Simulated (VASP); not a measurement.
# SrLiAlSb2 (P3m1) in VASP: single point with r2SCAN

Aim: the single point of SrLiAlSb2 with r2SCAN.

Everything below comes from runs of VASP 6.6.1. Logs are shortened: lines on timing, memory, paths and dates and some standing lists are left out, and cuts for length are marked.

## (1) The cell of the first run

It takes space group P3m1 (No. 156, trigonal). Conventional cell: a = 4.600 Å, b = 4.600 Å, c = 7.831 Å, α = 90.00°, β = 90.00°, γ = 120.00°. Li (site symmetry 3m) has 4 Sb at 2.77 to 2.90 Å and 3 Al at 3.24 Å within 3.6 Å. Sr (site symmetry 3m) has 6 Sb at 3.26 to 3.49 Å and 3 Li at 3.76 Å and 3 Al at 4.25 Å within 4.3 Å. Al (site symmetry 3m) has 4 Sb at 2.63 to 2.85 Å and 3 Li at 3.24 Å within 3.5 Å. Within 3.5 Å of Sb (site symmetry 3m) lie 1 Al at 2.63 Å and 3 Li at 2.77 Å and 3 Sr at 3.26 Å. Within 3.8 Å of Sb (site symmetry 3m) lie 3 Al at 2.85 Å and 1 Li at 2.90 Å and 3 Sr at 3.49 Å.

## (2) Single point, r2SCAN

Input file POSCAR:

```
SrLiAlSb2
1.0
    4.6002060000      0.0000000000      0.0000000000
   -2.3001030000      3.9838950000      0.0000000000
    0.0000000000      0.0000000000      7.8312780000
Li Sr Al Sb
1 1 1 2
Direct
    0.6666666667      0.3333333333      0.3666610000
    0.3333333333      0.6666666667      0.0262290000
    0.0000000000      0.0000000000      0.6033170000
    0.0000000000      0.0000000000      0.2669130000
    0.6666666667      0.3333333333      0.7368800000
```

Input file INCAR.step1:

```
ALGO     = Normal         # electronic algorithm
EDIFF    = 1E-5           # SCF threshold, eV
ENCUT    = 830            # plane-wave cutoff, eV
GGA      = PE             # functional
GGA_COMPAT= F            
ISMEAR   = 0              # smearing method
LASPH    = T              # aspherical terms in the spheres
LCHARG   = F              # write CHGCAR
LREAL    = F              # projectors in reciprocal space
LWAVE    = T              # write WAVECAR
NBANDS   = 21             # bands
NELM     = 120            # most SCF steps
PREC     = Accurate       # precision mode
SIGMA    = 0.01           # smearing width, eV
```

Input file INCAR.step2:

```
ALGO     = Normal         # electronic algorithm
EDIFF    = 1E-6           # SCF threshold, eV
ENCUT    = 830            # plane-wave cutoff, eV
GGA_COMPAT= F            
ISIF     = 2              # what is computed and relaxed
ISMEAR   = 0              # smearing method
ISTART   = 1            
LASPH    = T              # aspherical terms in the spheres
LCHARG   = F              # write CHGCAR
LMIXTAU  = T            
LREAL    = F              # projectors in reciprocal space
LWAVE    = F              # write WAVECAR
METAGGA  = R2SCAN         # meta-GGA
NBANDS   = 21             # bands
NELM     = 120            # most SCF steps
PREC     = Accurate       # precision mode
SIGMA    = 0.01           # smearing width, eV
```

Input file KPOINTS:

```
k-points
0
Gamma
  6 6 4
```

Potentials or basis: VASP PAW PBE potentials, release 64 (Li_sv, Sr_sv, Al, Sb).

The run is started by

```bash
> cat potpaw_PBE.64/Li_sv/POTCAR potpaw_PBE.64/Sr_sv/POTCAR potpaw_PBE.64/Al/POTCAR potpaw_PBE.64/Sb/POTCAR > POTCAR
> cp INCAR.step1 INCAR
> mpirun -np 1 vasp_std > vasp.out
> cp INCAR.step2 INCAR
> mpirun -np 1 vasp_std > vasp.out
```

OUTCAR:

```text
EDIFF = 1E-6
   ENCUT = 830
   ISIF = 2
   ISMEAR = 0
   ISTART = 1
   LASPH = T
   LREAL = F
   METAGGA = R2SCAN
   NELM = 120
   PREC = Accurate

 ion  position               nearest neighbor table
   1  0.667  0.333  0.367-   4 2.77   4 2.77   4 2.77   5 2.90   2 3.76   2 3.76   2 3.76
   2  0.333  0.667  0.026-   4 3.26   4 3.26   4 3.26   5 3.49   5 3.49   5 3.49   1 3.76   1 3.76
                             1 3.76   3 4.25   3 4.25   3 4.25
   3  0.000  0.000  0.603-   4 2.63   5 2.85   5 2.85   5 2.85   2 4.25   2 4.25   2 4.25
   4  0.000  0.000  0.267-   3 2.63   1 2.77   1 2.77   1 2.77   2 3.26   2 3.26   2 3.26
   5  0.667  0.333  0.737-   3 2.85   3 2.85   3 2.85   1 2.90   2 3.49   2 3.49   2 3.49

  LATTYP: Found a hexagonal cell.
 ALAT       =     4.6002060000
 C/A-ratio  =     1.7023755023

  Lattice vectors:

 A1 = (   4.6002060000,   0.0000000000,   0.0000000000)
 A2 = (  -2.3001030000,   3.9838950000,   0.0000000000)
 A3 = (   0.0000000000,   0.0000000000,   7.8312780000)

Analysis of symmetry for initial positions (statically):
=====================================================================
 Subroutine PRICEL returns:
 Original cell was already a primitive cell.

 Routine SETGRP: Setting up the symmetry group for a
 hexagonal supercell.

 Subroutine GETGRP returns: Found  6 space group operations
 (whereof  6 operations were pure point group operations)
 out of a pool of 24 trial point group operations.

The static configuration has the point symmetry C_3v.

Analysis of symmetry for dynamics (positions and initial velocities):
=====================================================================
 Subroutine PRICEL returns:
 Original cell was already a primitive cell.

 Routine SETGRP: Setting up the symmetry group for a
 hexagonal supercell.

 Subroutine GETGRP returns: Found  6 space group operations
 (whereof  6 operations were pure point group operations)
 out of a pool of 24 trial point group operations.

The dynamic configuration has the point symmetry C_3v.

 Subroutine INISYM returns: Found  6 space group operations
 (whereof  6 operations are pure point group operations),
 and found     1 'primitive' translations

----------------------------------------------------------------------------------------

                                     Primitive cell

  volume of cell :     143.5218

  direct lattice vectors                    reciprocal lattice vectors
     4.600206000  0.000000000  0.000000000     0.217381569  0.125505316  0.000000000
    -2.300103000  3.983895000  0.000000000     0.000000000  0.251010632  0.000000000
     0.000000000  0.000000000  7.831278000     0.000000000  0.000000000  0.127693079

  length of vectors
     4.600206000  4.600205776  7.831278000     0.251010619  0.251010632  0.127693079

  position of ions in fractional coordinates (direct lattice)
     0.666666667  0.333333333  0.366661000
     0.333333333  0.666666667  0.026229000
     0.000000000  0.000000000  0.603317000
     0.000000000  0.000000000  0.266913000
     0.666666667  0.333333333  0.736880000

  ion indices of the primitive-cell ions
   primitive index   ion index
                 1           1
                 2           2
                 3           3
                 4           4
                 5           5

----------------------------------------------------------------------------------------

 KPOINTS: k-points

Automatic generation of k-mesh.
 Grid dimensions read from file:
 generate k-points for:    6    6    4

 Generating k-lattice:

  Cartesian coordinates                     Fractional coordinates (reciprocal lattice)
     0.036230262  0.020917553  0.000000000     0.166666667  0.000000000  0.000000000
     0.000000000  0.041835105  0.000000000     0.000000000  0.166666667  0.000000000
     0.000000000  0.000000000  0.031923270     0.000000000  0.000000000  0.250000000

  Length of vectors
     0.041835103  0.041835105  0.031923270

  Shift w.r.t. Gamma in fractional coordinates (k-lattice)
     0.000000000  0.000000000  0.000000000

 Subroutine IBZKPT returns following result:
 ===========================================

 Found     24 irreducible k-points:

 Following reciprocal coordinates:
            Coordinates               Weight
  0.000000  0.000000  0.000000      1.000000
  0.166667 -0.000000  0.000000      6.000000
  0.333333 -0.000000  0.000000      6.000000
  0.500000 -0.000000  0.000000      3.000000
  0.166667  0.166667  0.000000      6.000000
  0.333333  0.166667  0.000000     12.000000
[... 16 lines left out ...]
  0.333333  0.166667  0.500000     12.000000
  0.333333  0.333333  0.500000      2.000000
   k-points           NKPTS =     24   k-points in BZ     NKDIM =     24   number of bands    NBANDS=     21
   number of dos      NEDOS =    301   number of ions     NIONS =      5
   total plane-waves  NPLWV = 184320
   dimension x,y,z NGX =    48 NGY =   48 NGZ =   80
   dimension x,y,z NGXF=    96 NGYF=   96 NGZF=  160
   ions per type =               1   1   1   2
   NGX,Y,Z   is equivalent  to a cutoff of  17.35, 17.35, 16.98 a.u.
   NGXF,Y,Z  is equivalent  to a cutoff of  34.69, 34.69, 33.97 a.u.
 SYSTEM =  unknown system
   PREC   = accura    normal or accurate (medium, high low for compatibility)
   ISTART =      1    job   : 0-new  1-cont  2-samecut
   ICHARG =      0    charge: 1-file 2-atom 10-const
   ISPIN  =      1    spin polarized calculation?
   LNONCOLLINEAR =      F non collinear calculations
   LSORBIT =      F    spin-orbit coupling
   LASPH  =      T    aspherical Exc in radial PAW
   ENCUT  =  830.0 eV  61.00 Ry    7.81 a.u.  10.81 10.81 18.40*2*pi/ulx,y,z
   NELM   =    120;   NELMIN=  2; NELMDL=  0     # of ELM steps
   EDIFF  = 0.1E-05   stopping-criterion for ELM
   LREAL  =      F    real-space projection
   EDIFFG = 0.1E-04   stopping-criterion for IOM
   NSW    =      0    number of steps for IOM
   IBRION =     -1    ionic relax: 0-MD 1-quasi-New 2-CG
   NFREE  =      0    steps in history (QN), initial steepest desc. (CG)
   ISIF   =      2    stress and relaxation
   ISYM   =      2    0-nonsym 1-usesym 2-fastsym
   POTIM  = 0.5000    time-step for ionic-motion
   TEBEG  =    0.0;   TEEND  =   0.0 temperature during run
   PSTRESS=    0.0 pullay stress
   NELECT =      26.0000    total number of electrons
   NUPDOWN=      -1.0000    fix difference up-down
   EMIN   =  10.00;   EMAX   =-10.00  energy-range for DOS
   EFERMI =   0.00;   METHOD = LEGACY
   ISMEAR =     0;   SIGMA  =   0.01  broadening in eV -4-tet -1-fermi 0-gaus
   EFERMI_NEDOS =   21; number of points for ismear=-14 and -15
   IALGO  =     38    algorithm
   IMIX   =      4    mixing-type and parameters
     AMIX     =   0.40;   BMIX     =  1.00
     AMIX_MAG =   1.60;   BMIX_MAG =  1.00
  volume/ion in A,a.u.               =      28.70       193.71
  Fermi-wavevector in a.u.,A,eV,Ry     =   0.926318  1.750487 11.674679  0.858065
  Thomas-Fermi vector in A             =   2.052267
   LORBIT       =      0    0 simple, 1 ext, 2 COOP (PROOUT), +10 PAW based schemes
   METAGGA = R2SCAN    functional components
   LHFCALC =     F    Hartree Fock is set to
   AEXX    =    0.0000 exact exchange contribution
   IVDW    =     0    specifies the selected vdW correction
   LEPSILON=     F    determine dielectric tensor
   LRPA    =     F    only Hartree local field effects (RPA)
 non-spin polarized calculation
 Gauss-broadening in eV      SIGMA  =   0.01
  energy-cutoff  :      830.00
  volume of cell :      143.52
 maximum number of plane-waves:      7836
 NGX is ok and might be reduce to    48
   NGX = 21   NGY = 21   NGZ = 37

 number of electron      26.0000000 magnetization

 Free energy of the ion-electron system (eV)
  ---------------------------------------------------
  ext. energy  EPLUGINS =         0.00000000
  ---------------------------------------------------
  free energy    TOTEN  =       -79.41895103 eV

  energy without entropy =      -79.41895103  energy(sigma->0) =      -79.41895103

 E-fermi :   4.2164     XC(G=0):  -9.0119

 val. band max:        4.1693603507   @ k =   0.0000   0.0000   0.0000
 cond. band min:       4.2685916413   @ k =   0.0000   0.0000   0.0000
 fundamental gap:      0.0992312906
 Fermi energy:         4.2163653423

 k-point     1 :       0.0000    0.0000    0.0000
  band No.  band energies     occupation
      1     -43.3068      2.00000
      2     -32.8486      2.00000
      3     -14.2849      2.00000
      4     -14.2282      2.00000
      5     -14.2282      2.00000
      6      -6.5639      2.00000
[... 13 lines left out ...]
     20       7.8755      0.00000
     21       8.3614      0.00000

 k-point     2 :       0.1667   -0.0000    0.0000
  band No.  band energies     occupation
      1     -43.3067      2.00000
      2     -32.8476      2.00000
      3     -14.2782      2.00000
      4     -14.2527      2.00000
      5     -14.2335      2.00000
      6      -6.3693      2.00000
[... 13 lines left out ...]
     20       8.4585      0.00000
     21       9.1598      0.00000

 k-point     3 :       0.3333   -0.0000    0.0000
  band No.  band energies     occupation
      1     -43.3067      2.00000
      2     -32.8456      2.00000
      3     -14.3027      2.00000
      4     -14.2628      2.00000
      5     -14.2439      2.00000
      6      -5.8746      2.00000
[... 13 lines left out ...]
     20       9.0765      0.00000
     21       9.6643      0.00000
[... 457 lines left out ...]
 k-point    23 :       0.3333    0.1667    0.5000
  band No.  band energies     occupation
      1     -43.3066      2.00000
      2     -32.8446      2.00000
      3     -14.3135      2.00000
      4     -14.2624      2.00000
      5     -14.2558      2.00000
      6      -5.5408      2.00000
[... 13 lines left out ...]
     20       9.3256      0.00000
     21       9.5716      0.00000

 k-point    24 :       0.3333    0.3333    0.5000
  band No.  band energies     occupation
      1     -43.3066      2.00000
      2     -32.8441      2.00000
      3     -14.2997      2.00000
      4     -14.2904      2.00000
      5     -14.2529      2.00000
      6      -5.3404      2.00000
[... 13 lines left out ...]
     20       9.1930      0.00000
     21       9.8548      0.00000

------------------------ aborting loop because EDIFF is reached ----------------------------------------

  FORCE on cell =-STRESS in cart. coord.  units (eV):
  Direction    XX          YY          ZZ          XY          YZ          ZX
  --------------------------------------------------------------------------------------
  -------------------------------------------------------------------------------------
  Total       -0.6908252     -0.6908251     -0.6577394      0.0000000      0.0000000      0.0000000
  in kB       -7.7118922     -7.7118912     -7.3425455      0.0000000      0.0000000      0.0000000
  external PRESSURE =      -7.5887763 kB  Pullay stress =       0.0000000 kB

 VOLUME and BASIS-vectors are now :
 -----------------------------------------------------------------------------
  energy-cutoff  :      830.00
  volume of cell :      143.52
      direct lattice vectors                 reciprocal lattice vectors
     4.600206000  0.000000000  0.000000000     0.217381569  0.125505316  0.000000000
    -2.300103000  3.983895000  0.000000000     0.000000000  0.251010632  0.000000000
     0.000000000  0.000000000  7.831278000     0.000000000  0.000000000  0.127693079

 POSITION                                       TOTAL-FORCE (eV/Angst)
 -----------------------------------------------------------------------------------
      2.30010      1.32796      2.87142         0.000000      0.000000      0.010867
     -0.00000      2.65593      0.20541        -0.000000      0.000000      0.041021
      0.00000      0.00000      4.72474        -0.000000     -0.000000     -0.148244
      0.00000      0.00000      2.09027        -0.000000      0.000000      0.161025
      2.30010      1.32796      5.77071         0.000000      0.000000     -0.064669
 -----------------------------------------------------------------------------------
    total drift:                                0.000000     -0.000001      0.033654

  FREE ENERGIE OF THE ION-ELECTRON SYSTEM (eV)
  ---------------------------------------------------
  free  energy   TOTEN  =       -79.4189510343 eV

  energy  without entropy=      -79.4189510343  energy(sigma->0) =      -79.41895103
```

Run time: 13 min. Hardware: 1 thread of Intel Xeon (Emerald Rapids), shared host; peak memory 0.61 GiB.

Results:

```
Free energy            : -79.4190 eV
Pressure               : -0.8 GPa
Largest force          : 0.161 eV/Å
Band gap on the k mesh : 0.10 eV
```

Forces on the atoms (eV/Å):
```
Li   0.000  0.000  0.011
Sr   0.000  0.000  0.041
Al   0.000  0.000 -0.148
Sb   0.000  0.000  0.161
Sb   0.000  0.000 -0.065
```

Levels at points of the mesh, in eV from the valence-band top:
```csv
k point,band 11,band 12,band 13,band 14,band 15,band 16
"(0.00, 0.00, 0.00)",-0.60,0.00,0.00,0.10,2.02,2.21
"(0.50, 0.00, 0.00)",-2.49,-2.17,-0.92,0.55,2.26,3.18
"(0.00, 0.00, 0.50)",-1.50,-0.42,-0.42,0.41,2.41,2.41
"(0.50, 0.00, 0.50)",-2.47,-1.34,-0.74,0.73,1.27,1.97
```

Caveat: semilocal functionals underestimate gaps, and a narrow one can read as zero; the PAW data sets were made with another functional, which shifts forces and pressure a little; spin-orbit coupling is left out, which moves the levels of the heavy elements. A k mesh can miss the band edges.
